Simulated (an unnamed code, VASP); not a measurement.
**B2O3: VASP beside the unnamed code**

Wanted: the spread between two codes on one cell, functional and k mesh. The cell is taken from a series of runs on this material, whose earlier steps may have relaxed, scaled, displaced or heated it; both programs get it as it stands.

Main program and level: unnamed code; plane waves, with VASP 6.6.1 beside it; PBE0 form with 20 % exact exchange.

### 1. The structure

The cell holds 80 atoms: 32 B and 48 O. Cell: a = 9.088 Å, b = 9.088 Å, c = 8.268 Å, α = 90.0°, β = 90.0°, γ = 61.2°. It derives from B2O3 (B2O3 (Cmc2_1)). Nearest the centre at fractional (0.540, 0.670, 0.459): O72 at 0.06 Å, B25 at 1.46 Å, B31 at 1.52 Å, B14 at 1.55 Å, O45 at 2.30 Å, O80 at 2.37 Å, O64 at 2.37 Å, O49 at 2.39 Å.

As a file:

```
B O
1.0
     7.82437   -4.62351    0.00000
     7.82437    4.62351    0.00000
     0.00000    0.00000    8.26785
B O
32 48
Cartesian
  1.2947 0.7218 2.3490
  6.5187 -0.7252 0.2506
  1.2999 -0.7238 0.2776
  6.3641 0.6870 2.3531
  1.2946 0.7243 6.4775
  6.5238 -0.7473 4.4149
  1.2935 -0.7215 4.4160
  6.5279 0.7278 6.4598
  5.2074 3.0598 2.3543
  10.4477 1.5918 0.2474
  5.2006 1.5919 0.2475
  10.4411 3.0597 2.3536
  5.2095 3.0460 6.4749
  10.4611 1.6119 4.4228
  5.1872 1.6116 4.4234
  10.4389 3.0462 6.4742
  5.2051 -1.6177 2.3502
  10.4305 -3.0402 0.2723
  5.2180 -3.0403 0.2730
  10.4435 -1.6176 2.3499
  5.2066 -1.5909 6.4710
  10.4295 -3.0453 4.4165
  5.2187 -3.0454 4.4169
  10.4418 -1.5908 6.4706
  9.2846 0.6869 2.3524
  14.3488 -0.7239 0.2783
  9.1298 -0.7253 0.2504
  14.3539 0.7217 2.3496
  9.1208 0.7277 6.4595
  14.3549 -0.7217 4.4167
  9.1246 -0.7470 4.4143
  14.3537 0.7241 6.4782
  3.9170 -1.2297 2.0933
  3.9073 1.2151 0.0246
  6.1573 -0.5876 1.7112
  1.6592 0.5924 3.7850
  6.1385 0.5928 3.7674
  1.6722 -0.5948 1.7183
  3.9128 -1.2157 6.2198
  3.9059 1.2230 4.1540
  6.1636 -0.5964 5.8383
  1.6557 0.5922 7.9184
  6.1672 0.5999 7.9058
  1.6601 -0.5940 5.8503
  7.8243 1.1416 2.2768
  7.8243 3.5073 0.0513
  10.0603 1.7170 1.7009
  5.5715 2.9105 3.7825
  10.0765 2.9103 3.7815
  5.5883 1.7169 1.7015
  7.8243 1.0945 6.2046
  7.8241 3.5226 4.1569
  10.0756 1.7206 5.8431
  5.5708 2.9073 7.9139
  10.0776 2.9073 7.9132
  5.5728 1.7202 5.8437
  7.8242 -3.5380 2.0908
  7.8243 -1.0800 0.0365
  10.0675 -2.9068 1.7136
  5.5835 -1.7256 3.7803
  10.0650 -1.7256 3.7799
  5.5807 -2.9070 1.7144
  7.8240 -3.5266 6.2233
  7.8241 -1.0725 4.1337
  10.0734 -2.9083 5.8500
  5.5785 -1.7160 7.9113
  10.0699 -1.7161 7.9108
  5.5744 -2.9088 5.8505
  11.7315 -1.2294 2.0931
  11.7413 1.2153 0.0247
  13.9765 -0.5949 1.7192
  9.5099 0.5930 3.7666
  13.9891 0.5925 3.7856
  9.4915 -0.5877 1.7106
  11.7357 -1.2161 6.2201
  11.7424 1.2234 4.1533
  13.9884 -0.5942 5.8511
  9.4814 0.5997 7.9057
  13.9928 0.5922 7.9192
  9.4853 -0.5959 5.8377
```

### 2. The unnamed code: single point, PBE0 form with 20 % exact exchange

The unnamed code runs on its PAW soft_1 files.

With cell and atoms fixed, the geometry can't cause a difference; cores, projectors, grids and the points listed under the comparison can.

Contents of input.yaml:

```yaml
crystal:
  checkpoint: "../qp1_M1_trap.hrelax.run"
  host: checkpoint
basis:
  ecutwfc: 420
  xc_grid: 2
hamiltonian:
  xc: { preset: pbe0, exx: 0.2 }
  pseudopotentials: { kind: paw, paw: { folder: soft_1 } }
kpoints:
  mp_grid: { grid: [1, 1, 1] }
scf:
  occupations: { method: fixed }
  max_iter: 80
output:
  forces: true
  charged_corrections:
    epsilon: [3.12, 2.97, 3.02]
    static_epsilon: [6.34, 6.26, 6.28]
    defect_position: [0.539525, 0.669837, 0.459306]
  eigenvalues: true
  eigenstates: { localisation: true }
  populations: true
checkpoint:
  write: "../qp1_M1_trap.hyb2.at_q0.run"
  compress: false
  write_wavefunctions: false
  write_every: 100000
```

The run is started by

```console
> dft run input.yaml --threads 8 --pin off --max-ram 17899MiB --backend cpu --events-out ev --progress --plain --runs-dir out
```

Numbers of over 12 decimals in the logs are rounded to 6 here.

The program printed:

```text
crystal.checkpoint: the structure is that of <dir>, a `relax` run, at its step 14: its result, under {"exchange":"pbe","correlation":"pbe","exx":{"coeff":0.4,"omega":0.207870}} at a charge of 1 e; 80 atoms read, 0 with a starting moment; this deck's functional is {"exchange":"pbe","correlation":"pbe","exx":{"coeff":0.2,"omega":null}}; this deck's charge is 0 e; the starting moments of 1 of its atoms are not taken as saved; no density is read with it (checkpoint.read); crystal.structure_sha256 for this input is
Engine: dft, aarch64-unknown-linux-gnu
Pseudopotentials: kind: paw
Pseudopotential: B, paw, valence charge 3, recommended cutoff 420 eV (normal), soft_1/B.paw
Pseudopotential: O, paw, valence charge 6, recommended cutoff 420 eV (normal), soft_1/O.paw
Functional definition: unnamed
  parameter a_1 = 0.2
  exchange = (1 - a_1)*pbe_x + a_1*exact_x
  correlation = pbe_c
davidson cushion auto → on  (no smearing: the cushion is to keep the highest requested band from converging to the state above it; pin scf.eigensolver.cushion to override)
Crystal: 80 atoms, lattice volume = 598.197 Å³
Basis set: ecut = 420 eV, 11727 PW (Γ), exchange–correlation on 128×128×120 points (8 copies of the dense FFT grid, shifted against one another)
Bands: 272, of which v1, the nominal top of the filled ones, is band 192 counted from 1 (191 counted from 0)
Symmetry: 1 space group operations
Space group: P1 (ITA 1), of the structure as read, at distance tolerance 8.4e-5 Å
k-points: 1
Non-local potential: B, projectors of the file, l = 0: 2, l = 1: 2, l = 2: 1
Non-local potential: O, projectors of the file, l = 0: 2, l = 1: 2, l = 2: 1
PAW form: soft (Blöchl's): semilocal exchange-correlation on the pseudo side does not see the compensation charge
PAW frozen core: B, regenerated for the run's functional, and the local potential with it (the file was generated under x = pbe(κ = 0.804, μ = 0.219515), c = pbe(β = 0.066725))
PAW frozen core: O, regenerated for the run's functional, and the local potential with it (the file was generated under x = pbe(κ = 0.804, μ = 0.219515), c = pbe(β = 0.066725))
PAW one-centre angular grid: B, 110 points (default); XC on 64 Gauss nodes
PAW one-centre angular grid: O, 110 points (default); XC on 64 Gauss nodes
Initial density: superposition of atomic densities (chi_scale 0.1, normalization cell, long waves kept (reshape's long-wave potential 0.06 eV rms))
Initial wavefunctions: pseudopotential atomic-orbital guess
Functional: x = pbe(κ = 0.804, μ = 0.219515), c = pbe(β = 0.066725), warm-up for x = 0.8 pbe(κ = 0.804, μ = 0.219515) + 0.2 exact, c = pbe(β = 0.066725)
SCF iter   1: F=—  HF=-32317.430804 eV  |F-HF|=—  |Δ(HF+E_count)|=         —  Δρ=1.41e-1  dr2=8.98e1  ethr=1.00e-1  ⟨swp⟩=5.0  Hψ=987  notcnv=0
preconditioner: auto → none  [insulator: Δε(μ)=8.704 eV  Ē_g=20.334 eV  n_scr=162 (ndim 8)  ℏωp=29.8 eV  f_vac=0.011]
SCF iter   2: F=—  HF=-32294.478225 eV  |F-HF|=—  |Δ(HF+E_count)|=    2.30e1  Δρ=6.19e-2  dr2=9.80e0  ethr=2.34e-2  ⟨swp⟩=5.0  Hψ=743  notcnv=0
SCF iter   3: F=—  HF=-32292.826409 eV  |F-HF|=—  |Δ(HF+E_count)|=    1.65e0  Δρ=2.30e-2  dr2=1.54e0  ethr=2.55e-3  ⟨swp⟩=4.0  Hψ=715  notcnv=0
SCF iter   4: F=—  HF=-32293.158345 eV  |F-HF|=—  |Δ(HF+E_count)|=   3.32e-1  Δρ=1.30e-2  dr2=7.33e-1  ethr=4.01e-4  ⟨swp⟩=4.0  Hψ=705  notcnv=0
iter 5 solved again at ethr=4.81e-6 eV; its pass at ethr=1.91e-4 eV (dr2=1.85e-2 eV) is discarded
SCF iter   5: F=—  HF=-32293.024629 eV  |F-HF|=—  |Δ(HF+E_count)|=   1.34e-1  Δρ=2.12e-3  dr2=1.71e-2  ethr=4.81e-6  ⟨swp⟩=4.0  Hψ=1442  notcnv=0
SCF iter   6: F=—  HF=-32293.028700 eV  |F-HF|=—  |Δ(HF+E_count)|=   4.07e-3  Δρ=1.31e-3  dr2=7.87e-3  ethr=4.46e-6  ⟨swp⟩=4.0  Hψ=778  notcnv=0
SCF iter   7: F=-32293.026999 eV  HF=-32293.027045 eV  |F-HF|=4.68e-5  |Δ(HF+E_count)|=   1.66e-3  Δρ=2.06e-4  dr2=1.59e-4  ethr=2.05e-6  ⟨swp⟩=4.0  Hψ=677  notcnv=0
SCF 1 stopped early in 7 iterations: F = -32293.026999 eV  dr2 = 1.59e-4
  greatest PAW one-centre occupation: 0.861 electrons in one spin orbital (limit 2), on the O atom at site 75 (counted from 0), in its partial waves of l = 0
Initial density: handed on by an earlier stage of this run
Initial wavefunctions: those handed on with the density
Functional: x = 0.8 pbe(κ = 0.804, μ = 0.219515) + 0.2 exact, c = pbe(β = 0.066725)
Frozen-core exchange: fock
SCF iter   1: F=—  HF=-32297.499235 eV  |F-HF|=—  |Δ(HF+E_count)|=         —  Δρ=7.63e-3  dr2=2.32e-1  ethr=4.13e-7  ⟨swp⟩=10.0  Hψ=1624  notcnv=0
preconditioner: auto → none  [insulator: Δε(μ)=8.860 eV  Ē_g=22.471 eV  n_scr=162 (ndim 8)  ℏωp=29.8 eV  f_vac=0.056]
SCF iter   2: F=—  HF=-32297.412310 eV  |F-HF|=—  |Δ(HF+E_count)|=   8.69e-2  Δρ=2.15e-3  dr2=1.71e-2  ethr=4.13e-7  ⟨swp⟩=6.0  Hψ=1221  notcnv=0
[...]
atom   2  B      0.31399673     0.51303993     0.79455221
  atom   3  B     -0.22191178    -0.35017924     0.23326807
  atom   4  B      5.61379323     1.41904845    -0.00252946
  atom   5  O     -0.02159617     0.25624073    -0.07578263
  atom   6  O     -0.32302063    -0.21171671    -0.26546257
  atom   7  O     -0.81267763    -1.21448598    -0.31954712
  atom   8  O     -0.05507980     0.08872348     0.09125127
  atom   9  O     -1.52589461    -0.30001168     1.66056910
  atom  10  O     -0.06413075     0.24592250    -0.00427667
  atom  11  B      0.05675002    -0.01626841     0.04293597
  atom  12  B      0.20986625     0.92145486    -0.67212969
  atom  13  B     -0.13744718    -0.34277214    -0.26982422
  atom  14  B      0.05466894    -0.04114946     0.15122697
  atom  15  O     -0.01864538     0.20172526    -0.10523470
  atom  16  O     -0.48985518    -0.13713329     0.00688468
  atom  17  O     -0.09893379    -0.22415764     0.30999685
  atom  18  O     -0.04860970     0.10790141    -0.05376154
  atom  19  O     -0.15241159     0.02570777    -0.33301652
  atom  20  O     -0.02932360     0.05302655     0.12842365
  atom  21  B      0.30599667    -0.76611817    -0.22863397
  atom  22  B     -0.57410026    -0.10928049     0.79757399
  atom  23  B      0.58300283    -0.11381467     0.80686765
  atom  24  B     -0.30717779    -0.76167705    -0.22586990
  atom  25  O     -0.00221339    -1.17354380    -1.49594834
[...]
atom  73  B     -0.21170315     0.92216419    -0.66762747
  atom  74  B     -0.05936470    -0.01394726     0.03862124
  atom  75  O      0.01766333     0.20334610    -0.10711479
  atom  76  O      0.48706042    -0.13987544     0.01058915
  atom  77  O      0.02896743     0.05067298     0.12737123
  atom  78  O      0.15289019     0.02683731    -0.33829770
  atom  79  O      0.05018307     0.10508746    -0.05525222
  atom  80  O      0.09864336    -0.22785956     0.30947167
  max |Σ_I F_I| component: 1.31e-4 eV/Å
--- Band table (eV) ---
  k-point 0: bands = [... 188 lower, 4.3152, 4.4881, 5.8358, 6.4106, 15.1970, 15.6752, 15.7249, 15.9651, ... 76 higher]
--- Löwdin populations: 80 sites ---
  site symbol       q [e]
     0      B      2.3520
     1      B      2.3490
     2      B      2.3500
     3      B      2.3816
     4      O      6.4323
     5      O      6.4319
     6      O      6.3307
     7      O      6.3355
     8      O      6.3335
     9      O      6.3320
    10      B      2.3529
    11      B      2.3512
    12      B      2.3531
    13      B      2.3520
    14      O      6.4315
    15      O      6.4333
    16      O      6.3370
    17      O      6.3353
    18      O      6.3364
    19      O      6.3354
    20      B      2.3498
    21      B      2.3525
    22      B      2.3525
    23      B      2.3498
[...]
72      B      2.3512
    73      B      2.3528
    74      O      6.4314
    75      O      6.4333
    76      O      6.3353
    77      O      6.3364
    78      O      6.3353
    79      O      6.3370
  spilling = 0.007590 (of n_electrons = 384.000000)
```

Elapsed: 33 s, on 8 threads of Arm Neoverse V2, shared host; peak memory 1.7 GiB.

### 3. VASP: single point, PBE0 form with 20 % exact exchange

The same cell, functional and mesh now go to VASP, with its own data sets.

Lines of VASP's logs that name or quote its potential files are left out.

The run reads the wave functions of an earlier VASP run, which isn't shown here.

Contents of INCAR:

```
SYSTEM = B2O3
PREC = Accurate
ENCUT = 520
EDIFF = 1E-06
NELM = 100
ISMEAR = 0
SIGMA = 0.01
LREAL = Auto
ALGO = Normal
LHFCALC = .TRUE.
AEXX = 0.2
GGA = PE
LASPH = .TRUE.
NBANDS = 248
PRECFOCK = Fast
LORBIT = 11
LWAVE = .FALSE.
LCHARG = .FALSE.
ISIF = 2
```

Contents of POSCAR:

```
B2O3
1.0
    7.8243668607     -4.6235144110      0.0000000000
    7.8243668607      4.6235144110      0.0000000000
    0.0000000000      0.0000000000      8.2678537548
B O
32 48
Direct
    0.0046803447      0.1607877488      0.2841159832
    0.4949961595      0.3381352075      0.0303158111
    0.1613428862      0.0047909804      0.0335707079
    0.3323855905      0.4809827189      0.2846130532
    0.0043966296      0.1610609476      0.7834606952
    0.4976979430      0.3360779813      0.5339835951
    0.1606793696      0.0046349764      0.5341173764
    0.3384506710      0.4958584276      0.7813198147
    0.0018726593      0.6636649197      0.2847482187
    0.4954961859      0.8397778867      0.0299198188
    0.1601821506      0.5044860817      0.0299301665
    0.3363311841      0.9981000499      0.2846645938
    0.0034991411      0.6623116322      0.7831469683
    0.4941813005      0.8428107218      0.5349411170
    0.1571977409      0.5057626260      0.5350173042
    0.3376476993      0.9965004349      0.7830594374
    0.5075681468      0.1576754456      0.2842635674
    0.9953153523      0.3377640444      0.0329327155
    0.6622291279      0.0046630341      0.0330191437
    0.8423105702      0.4924362391      0.2842212241
    0.5047636716      0.1606708204      0.7826655818
    0.9958035959      0.3371454037      0.5341758977
    0.6628353613      0.0041513627      0.5342288493
    0.8392925232      0.4952252117      0.7826228442
    0.5190264244      0.6676023361      0.2845211074
    0.9952156882      0.8386439139      0.0336660013
    0.6618577379      0.5049896702      0.0302919942
    0.8392131370      0.9952980454      0.2841832736
    0.5041432807      0.6615436339      0.7812792441
    0.9953637947      0.8392715754      0.5342020767
    0.6638733451      0.5023020376      0.5339062474
    0.8389368767      0.9955467436      0.7835460476
    0.3832848511      0.1173282766      0.2531842543
    0.1182775523      0.3810919370      0.0029706249
    0.4570168657      0.3299239696      0.2069677846
    0.0419625274      0.1700970761      0.4577955033
    0.3281618343      0.4563778763      0.4556634411
    0.1711813805      0.0425363099      0.2078312808
    0.3815148914      0.1185664379      0.7522848299
    0.1173383403      0.3818643761      0.5024229980
    0.4583676156      0.3293715575      0.7061425858
    0.0417624636      0.1698444648      0.9577355800
    0.3292339541      0.4589742569      0.9562149861
    0.1703234397      0.0418529000      0.7075963554
    0.3765461739      0.6234511188      0.2753845854
    0.1206988057      0.8792865448      0.0062047891
    0.4572028550      0.8285601163      0.2057268095
    0.0412904341      0.6707818383      0.4574975092
    0.3291842371      0.9586506446      0.4573759975
    0.1714403471      0.5427712263      0.2057993354
    0.3816382399      0.6183535867      0.7504531637
    0.1190413536      0.8809259287      0.5027794223
    0.4577826168      0.8299336481      0.7067240337
    0.0415861320      0.6703952202      0.9571891451
    0.3295884955      0.9583866259      0.9571072132
    0.1700891797      0.5421532084      0.7067945578
    0.8825975173      0.1173753379      0.2528811677
    0.6167920533      0.3831931368      0.0044192481
    0.9576925978      0.3289961653      0.2072598039
    0.5434125999      0.1701901480      0.4572269136
    0.8297961957      0.4565646029      0.4571829813
    0.6709987206      0.0422504688      0.2073526583
    0.8813570587      0.1185967352      0.7527115238
    0.6159618680      0.3840048030      0.4999695468
    0.9582305453      0.3292053863      0.7075550104
    0.5420587540      0.1709057536      0.9568729711
    0.8290796053      0.4579121994      0.9568166159
    0.6707824365      0.0416544983      0.7076155047
    0.8826283772      0.6167323292      0.2531671513
    0.6188754293      0.8817285149      0.0029911294
    0.9574768081      0.8288057866      0.2079357714
    0.5435832680      0.6718386333      0.4555749465
    0.8298663816      0.9580255922      0.4578743638
    0.6700883778      0.5429768272      0.2068966079
    0.8814617877      0.6184338732      0.7523174690
    0.6180688061      0.8826800386      0.5023403356
    0.9581632370      0.8296370958      0.7076920782
    0.5410282891      0.6707445118      0.9561947142
    0.8301377216      0.9582305920      0.9578324208
    0.6705816560      0.5416968341      0.7060736865
```

Contents of KPOINTS:

```
Automatic mesh
0
Gamma
1 1 1
0 0 0
```

Potentials, in the order of the species: B and O (PBE family, release 64).

The run is started by

```console
> export OMP_NUM_THREADS=3
> mpirun -np 1 vasp_gam
```

The program printed:

```text
[banner, memory and clock lines left out]
running    1 mpi-ranks, on    1 nodes
[...]
Offloading initialized ...    1 GPUs detected
[...]
LDA part: xc-table for (Slater+PW92), standard interpolation
 found WAVECAR, reading the header
 POSCAR, INCAR and KPOINTS ok, starting setup
[...]
reading WAVECAR
 the WAVECAR file was read successfully
 initial charge from wavefunction
 entering main loop
       N       E                     dE             d eps       ncg     rms          rms(c)
DAV:   1    -0.776115692384E+03   -0.77612E+03   -0.67321E+00   568   0.739E+00    0.208E+00
DAV:   2    -0.776159275122E+03   -0.43583E-01   -0.22811E-01   592   0.107E+00    0.135E+00
DAV:   3    -0.776135749161E+03    0.23526E-01   -0.28256E-02   592   0.376E-01    0.771E-01
DAV:   4    -0.776131250274E+03    0.44989E-02   -0.89949E-03   576   0.197E-01    0.457E-01
[...]
DAV:   9    -0.776129573502E+03    0.64965E-05   -0.60599E-06   584   0.744E-03    0.289E-02
DAV:  10    -0.776129572201E+03    0.13001E-05   -0.15502E-06   392   0.410E-03    0.173E-02
DAV:  11    -0.776129572154E+03    0.47317E-07   -0.72277E-07   336   0.288E-03
   1 F= -.77612957E+03 E0= -.77612957E+03  d E =-.161485E-24
```

OUTCAR, selected parts (step 3):

```text
  FREE ENERGIE OF THE ION-ELECTRON SYSTEM (eV)
  ---------------------------------------------------
  free  energy   TOTEN  =      -776.1295721542 eV

  energy  without entropy=     -776.1295721542  energy(sigma->0) =     -776.12957215

[... 1 further part left out ...]
```

The run ends at a pressure of 2.36 GPa, with forces up to 5.8 eV/Å.

### 4. Differences

Known differences besides the potentials themselves: exact exchange at q = 0 is treated differently, which shows on coarse meshes; VASP keeps PBE cores, the unnamed code makes them for the functional; fixed occupations in the unnamed code, narrow Gaussian smearing in VASP; the cutoff is 420 eV in the unnamed code and 520 eV in VASP (PREC = Accurate, projectors in real space); VASP takes a coarser grid for exact exchange (PRECFOCK = Fast). Total energies have different zeros and are not compared.

The two programs side by side:

```csv
quantity,unnamed code,VASP,difference
gap on the k mesh (eV),8.786,8.825,-0.039
```

Forces on 10 of the 80 atoms, those with the largest forces and the largest differences (eV/Å; atoms numbered as in POSCAR):

```csv
atom,"unnamed code x, y, z","VASP x, y, z"
B4,"5.614, 1.419, -0.003","5.627, 1.439, -0.011"
B12,"-0.307, -0.762, -0.226","-0.341, -0.749, -0.246"
B14,"-0.797, -0.745, -0.545","-0.832, -0.769, -0.555"
B15,"0.796, -0.744, -0.545","0.831, -0.768, -0.555"
B25,"-5.617, 1.423, 0.006","-5.630, 1.443, -0.002"
O37,"-1.526, -0.300, 1.661","-1.537, -0.307, 1.696"
O45,"-0.002, -1.174, -1.496","-0.002, -1.155, -1.499"
O47,"1.306, 0.687, -0.413","1.317, 0.702, -0.404"
O50,"-1.311, 0.692, -0.414","-1.322, 0.708, -0.406"
O72,"1.528, -0.308, 1.665","1.539, -0.315, 1.701"
```

The forces differ by 16 meV/Å r.m.s., which is 2.3 % of the r.m.s. force of 0.677 eV/Å (both taken over all components). A gap on the mesh is an upper bound, since the band edges may lie between its points.

### 5. What came out

| Quantity | Value |
| --- | --- |
| r.m.s. force difference (single point, PBE0 form with 20 % exact exchange) | 2.3 % of the r.m.s. force |

The r.m.s. force difference is 2.3 % of the r.m.s. force (single point, PBE0 form with 20 % exact exchange), within the 3 % picked in this series as the mark of a large difference. Such differences can come from data sets, numerical settings and the points named under the comparisons, not from the functional's error against experiment.

[Lines on the potential files, build, host, timing and source positions are cut from VASP's logs without a mark.]

[Logs are printed without paths, hosts, clocks, repeated set-up lines and the standing remarks that a program may print on its own settings, such as how far it seeks lower states.]

[Hosts, paths, dates, database ids (printed as entryN), source tags and the programs' standing remarks are cut or masked in the printed files.]

[VASP runs that did not converge can be left out without a line of their own.]
